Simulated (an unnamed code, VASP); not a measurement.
# MnO (Manganosite) in two plane-wave programs, part 2 of 2

One calculation is typed for both programs; each brings its own data sets. How far apart do they land? The cell is taken from a series of runs on this material, whose earlier steps may have relaxed, scaled, displaced or heated it; both programs get it as it stands.

VASP 6.6.1 and the unnamed code.

So far: The starting structure; the unnamed code: single point, HSE06.

## 3. VASP: single point, HSE06

Level of this step: HSE06, spin-polarised from a ferromagnetic start; plane waves and PAW (Mn_pv, O) (VASP).

The same cell, functional, mesh and smearing now go to VASP, with its own data sets.

Lines of VASP's logs that name or quote its potential files are left out.

The run reads the wave functions of an earlier VASP run, which isn't shown here.

The input, INCAR:

```
SYSTEM = MnO
PREC = Accurate
ENCUT = 520
EDIFF = 1E-06
NELM = 100
ISMEAR = -1
SIGMA = 0.05
LREAL = .FALSE.
ALGO = Normal
LHFCALC = .TRUE.
AEXX = 0.25
GGA = PE
HFSCREEN = 0.208
LASPH = .TRUE.
NBANDS = 33
ISPIN = 2
MAGMOM = 4.3 4.3 0.23 0.23
LMAXMIX = 4
PRECFOCK = Fast
LORBIT = 11
LWAVE = .FALSE.
LCHARG = .FALSE.
KPAR = 16
ISIF = 2
```

The input, POSCAR:

```
MnO
1.0
    0.0000000000     -2.2230000000     -2.2230000000
    0.0000000000      2.2230000000     -2.2230000000
    4.4460000000      0.0000000000      0.0000000000
Mn O
2 2
Direct
    0.5000000000      0.5000000000      0.5000000000
    0.0000000000      0.0000000000      0.0000000000
    0.5000000000      0.5000000000      0.0000000000
    0.0000000000      0.0000000000      0.5000000000
```

The input, KPOINTS:

```
Automatic mesh
0
Gamma
6 6 5
0 0 0
```

Potentials, in the order of the species: Mn_pv and O (PBE family, release 64).

Launch:

```
$ mpirun -np 16 vasp_std
```

Numbers of over 12 decimals in the logs are rounded to 6 here.

What it wrote:

```text
[banner, memory and clock lines left out]
running   16 mpi-ranks, on    1 nodes
 distrk:  each k-point on    1 cores,   16 groups
 distr:  one band on    1 cores,    1 groups

 POSCAR found type information on POSCAR MnO
 POSCAR found :  2 types and       4 ions
|                                                                             |
|           W    W    AA    RRRRR   N    N  II  N    N   GGGG   !!!           |
|           W    W   A  A   R    R  NN   N  II  NN   N  G    G  !!!           |
|           W    W  A    A  R    R  N N  N  II  N N  N  G       !!!           |
|           W WW W  AAAAAA  RRRRR   N  N N  II  N  N N  G  GGG   !            |
|           WW  WW  A    A  R   R   N   NN  II  N   NN  G    G                |
|           W    W  A    A  R    R  N    N  II  N    N   GGGG   !!!           |
|                                                                             |
|     For optimal performance we recommend to set                             |
|       NCORE = 2 up to number-of-cores-per-socket                            |
|     NCORE specifies how many cores store one orbital (NPAR=cpu/NCORE).      |
|     This setting can greatly improve the performance of VASP for DFT.       |
|     The default, NCORE=1 might be grossly inefficient on modern             |
|     multi-core architectures or massively parallel machines. Do your        |
|     Unfortunately you need to use the default for GW and RPA                |
|     calculations (for HF NCORE is supported but not extensively tested      |
|     yet).                                                                   |
|                                                                             |

 LDA part: xc-table for (Slater+PW92), standard interpolation
 found WAVECAR, reading the header
 POSCAR, INCAR and KPOINTS ok, starting setup
 FFT: planning ... GRIDC
 FFT: planning ... GRID_SOFT
 FFT: planning ... GRID
 reading WAVECAR
 the WAVECAR file was read successfully
 initial charge from wavefunction
 entering main loop
       N       E                     dE             d eps       ncg     rms          rms(c)
DAV:   1    -0.474003803932E+02   -0.47400E+02   -0.86899E-01  4257   0.100E+01    0.503E+00
DAV:   2    -0.475186954418E+02   -0.11832E+00   -0.22644E-01  4547   0.410E+00    0.349E+00
DAV:   3    -0.475213982187E+02   -0.27028E-02   -0.47551E-02  4144   0.165E+00    0.187E+00
DAV:   4    -0.475219677862E+02   -0.56957E-03   -0.32880E-03  4056   0.634E-01    0.103E+00
DAV:   5    -0.475218622970E+02    0.10549E-03   -0.11930E-03  3989   0.254E-01    0.562E-01
DAV:   6    -0.475219792175E+02   -0.11692E-03   -0.21168E-04  4071   0.123E-01    0.341E-01
DAV:   7    -0.475219629883E+02    0.16229E-04   -0.65117E-05  4167   0.765E-02    0.210E-01
DAV:   8    -0.475219879324E+02   -0.24944E-04   -0.28330E-05  4031   0.421E-02    0.123E-01
DAV:   9    -0.475219867655E+02    0.11669E-05   -0.87861E-06  4020   0.218E-02    0.738E-02
DAV:  10    -0.475219906270E+02   -0.38615E-05   -0.29597E-06  3708   0.132E-02    0.423E-02
DAV:  11    -0.475219904272E+02    0.19979E-06   -0.89224E-07  2939   0.847E-03
   1 F= -.47521990E+02 E0= -.47521990E+02  d E =-.970754E-07  mag=    10.0018
```

Parts of OUTCAR (step 3):

```text
ion  position               nearest neighbor table
   1  0.500  0.500  0.500-   3 2.22   4 2.22   3 2.22   4 2.22   4 2.22   4 2.22   2 3.14   2 3.14
                             2 3.14   2 3.14   2 3.14   2 3.14   2 3.14   2 3.14
   2  0.000  0.000  0.000-   3 2.22   4 2.22   4 2.22   3 2.22   3 2.22   3 2.22   1 3.14   1 3.14
                             1 3.14   1 3.14   1 3.14   1 3.14   1 3.14   1 3.14
   3  0.500  0.500  0.000-   1 2.22   2 2.22   1 2.22   2 2.22   2 2.22   2 2.22
   4  0.000  0.000  0.500-   1 2.22   2 2.22   2 2.22   1 2.22   1 2.22   1 2.22

  LATTYP: Found a simple tetragonal cell.
 ALAT       =     3.1437967492
 C/A-ratio  =     1.4142135624

 Subroutine GETGRP returns: Found 16 space group operations
 (whereof 16 operations were pure point group operations)

The static configuration has the point symmetry D_4h.

 Found     30 irreducible k-points:

   k-points           NKPTS =     30   k-points in BZ     NKDIM =    180   number of bands    NBANDS=     33

   dimension x,y,z NGX =    24 NGY =   24 NGZ =   36
   dimension x,y,z NGXF=    48 NGYF=   48 NGZF=   72

   ENCUT  =  520.0 eV  38.22 Ry    6.18 a.u.   5.85  5.85  8.27*2*pi/ulx,y,z

   NELECT =      38.0000    total number of electrons

 k-points in reciprocal lattice and weights: Automatic mesh
   0.00000000  0.00000000  0.00000000       0.006
   0.16666667  0.00000000  0.00000000       0.022
   0.33333333  0.00000000  0.00000000       0.022
   0.50000000  0.00000000  0.00000000       0.011
   0.16666667  0.16666667  0.00000000       0.022
   0.33333333  0.16666667  0.00000000       0.044
   0.50000000  0.16666667  0.00000000       0.022
   0.33333333  0.33333333  0.00000000       0.022
   0.50000000  0.33333333  0.00000000       0.022
[...]
0.50000000  0.33333333  0.40000000       0.044
   0.50000000  0.50000000  0.40000000       0.011

  exchange ACFDT corr.  =         0.00000000  see jH, gK, PRB 81, 115126

 average (electrostatic) potential at core
       1 -60.2840       2 -60.2840       3 -62.3289       4 -62.3289

 E-fermi :   6.8899

 spin component 1
 k-point     1 :       0.0000    0.0000    0.0000
  band No.  band energies     occupation
    ...
     20       2.7642      1.00000
     21       2.9531      1.00000
     22       3.3168      1.00000
     23       3.3168      1.00000
     24       3.3676      1.00000
     25       7.4539      0.00001
     26      13.3046      0.00000
     27      16.3579      0.00000
     28      18.3558      0.00000
     29      22.1313      0.00000
    ...

 k-point     2 :       0.1667    0.0000    0.0000
  band No.  band energies     occupation
    ...
     20       3.2774      1.00000
     21       3.4214      1.00000
     22       3.6614      1.00000
     23       4.0251      1.00000
     24       4.2815      1.00000
     25       8.6560      0.00000
     26      14.0303      0.00000
     27      16.3416      0.00000
     28      17.3503      0.00000
     29      20.4922      0.00000
    ...

 k-point     3 :       0.3333    0.0000    0.0000
  band No.  band energies     occupation
    ...
     20       3.6428      1.00000
     21       3.6478      1.00000
     22       3.9152      1.00000
     23       5.4243      1.00000
     24       5.6361      1.00000
     25      10.8271      0.00000
     26      15.1209      0.00000
     27      15.7642      0.00000
     28      16.4395      0.00000
     29      18.3775      0.00000
    ...

 k-point     4 :       0.5000    0.0000    0.0000
  band No.  band energies     occupation
    ...
     20       3.7674      1.00000
     21       3.9114      1.00000
     22       3.9114      1.00000
     23       6.1140      1.00000
     24       6.1140      1.00000
     25      12.9968      0.00000
     26      12.9968      0.00000
     27      17.0125      0.00000
     28      17.0125      0.00000
     29      17.5908      0.00000
    ...

 k-point     5 :       0.1667    0.1667    0.0000
  band No.  band energies     occupation
    ...
     20       3.3317      1.00000
     21       3.4420      1.00000
     22       3.4421      1.00000
     23       4.0729      1.00000
     24       4.5100      1.00000
     25       9.7672      0.00000
     26      14.7242      0.00000
     27      16.3798      0.00000
     28      17.1244      0.00000
     29      20.1739      0.00000
    ...

 k-point     6 :       0.3333    0.1667    0.0000
  band No.  band energies     occupation
    ...
     20       3.6587      1.00000
     21       3.6689      1.00000
     22       3.6968      1.00000
     23       4.8324      1.00000
     24       5.0571      1.00000
     25      11.6400      0.00000
     26      15.4506      0.00000
     27      16.0326      0.00000
     28      16.6107      0.00000
     29      18.6458      0.00000
    ...

  Total        0.4334623      0.4374133      0.4374133     -0.0000000      0.0000000      0.0000000
  in kB       15.8045996     15.9486595     15.9486595     -0.0000000      0.0000000      0.0000000
  external PRESSURE =      15.9006395 kB  Pullay stress =       0.0000000 kB

  energy-cutoff  :      520.00
  volume of cell :       43.94
      direct lattice vectors                 reciprocal lattice vectors
     0.000000000 -2.223000000 -2.223000000     0.000000000 -0.224921278 -0.224921278
     0.000000000  2.223000000 -2.223000000     0.000000000  0.224921278 -0.224921278
     4.446000000  0.000000000  0.000000000     0.224921278  0.000000000  0.000000000

 POSITION                                       TOTAL-FORCE (eV/Angst)
 -----------------------------------------------------------------------------------
      2.22300      0.00000     -2.22300         0.000000      0.000000     -0.000000
      0.00000      0.00000      0.00000         0.000000      0.000000      0.000000
      0.00000      0.00000     -2.22300        -0.000000     -0.000000     -0.000000
      2.22300      0.00000      0.00000        -0.000000     -0.000000     -0.000000
 -----------------------------------------------------------------------------------
    total drift:                               -0.000002     -0.000000      0.000000

  FREE ENERGIE OF THE ION-ELECTRON SYSTEM (eV)
  ---------------------------------------------------
  free  energy   TOTEN  =       -47.5219904272 eV

  energy  without entropy=      -47.5219903302  energy(sigma->0) =      -47.52199038

 total charge
# of ion       s       p       d       tot
------------------------------------------
    1        0.197   6.176   4.950  11.324
    2        0.197   6.176   4.950  11.324
    3        1.556   3.482   0.000   5.038
    4        1.556   3.482   0.000   5.038
--------------------------------------------------
tot          3.506  19.317   9.901  32.724

 magnetization (x)
# of ion       s       p       d       tot
------------------------------------------
    1        0.025   0.019   4.540   4.584
    2        0.025   0.019   4.540   4.584
    3        0.026   0.172   0.000   0.198
    4        0.026   0.172   0.000   0.198
--------------------------------------------------
tot          0.102   0.383   9.080   9.566

[... 6 further parts left out ...]
```

The magnetic state follows from one typed start and may not be the lowest.

## 4. Comparison

Known differences besides the potentials themselves: exact exchange at q = 0 is treated differently, which shows on coarse meshes; VASP keeps PBE cores, the unnamed code makes them for the functional; the data sets hold 42 valence electrons in the unnamed code (on its default PAW (the set named soft_2) files) and 38 in VASP; the cutoff is 420 eV in the unnamed code and 520 eV in VASP; VASP takes a coarser grid for exact exchange (PRECFOCK = Fast); site moments are counted in spheres of each program's own size. Total energies have different zeros and are not compared.

The two programs side by side:

```tsv
quantity	unnamed code	VASP	difference
total moment (μB)	10.00	10.00	0.00
moment on Mn1 (μB)	4.30	4.58	-0.28
moment on Mn2 (μB)	4.30	4.58	-0.28
moment on O3 (μB)	0.23	0.20	+0.03
moment on O4 (μB)	0.23	0.20	+0.03
```

## 5. What came out

| Property | Result |
| --- | --- |
| difference in total moment (single point, HSE06) | -0.0018 μB |

In words: The difference in total moment is -0.0018 μB (single point, HSE06). The data sets hold unlike numbers of valence electrons (42 in the unnamed code and 38 in VASP), so part of the differences may come from the potentials. How closely two codes agree says nothing of how well the functional describes the real material.

[Lines on the potential files, build, host, timing and source positions are cut from VASP's logs without a mark.]

[Logs are printed without paths, hosts, clocks, repeated set-up lines and the standing remarks that a program may print on its own settings, such as how far it seeks lower states.]

[Hosts, paths, dates, database ids (printed as entryN), source tags and the programs' standing remarks are cut or masked in the printed files.]

[VASP runs that did not converge can be left out without a line of their own.]
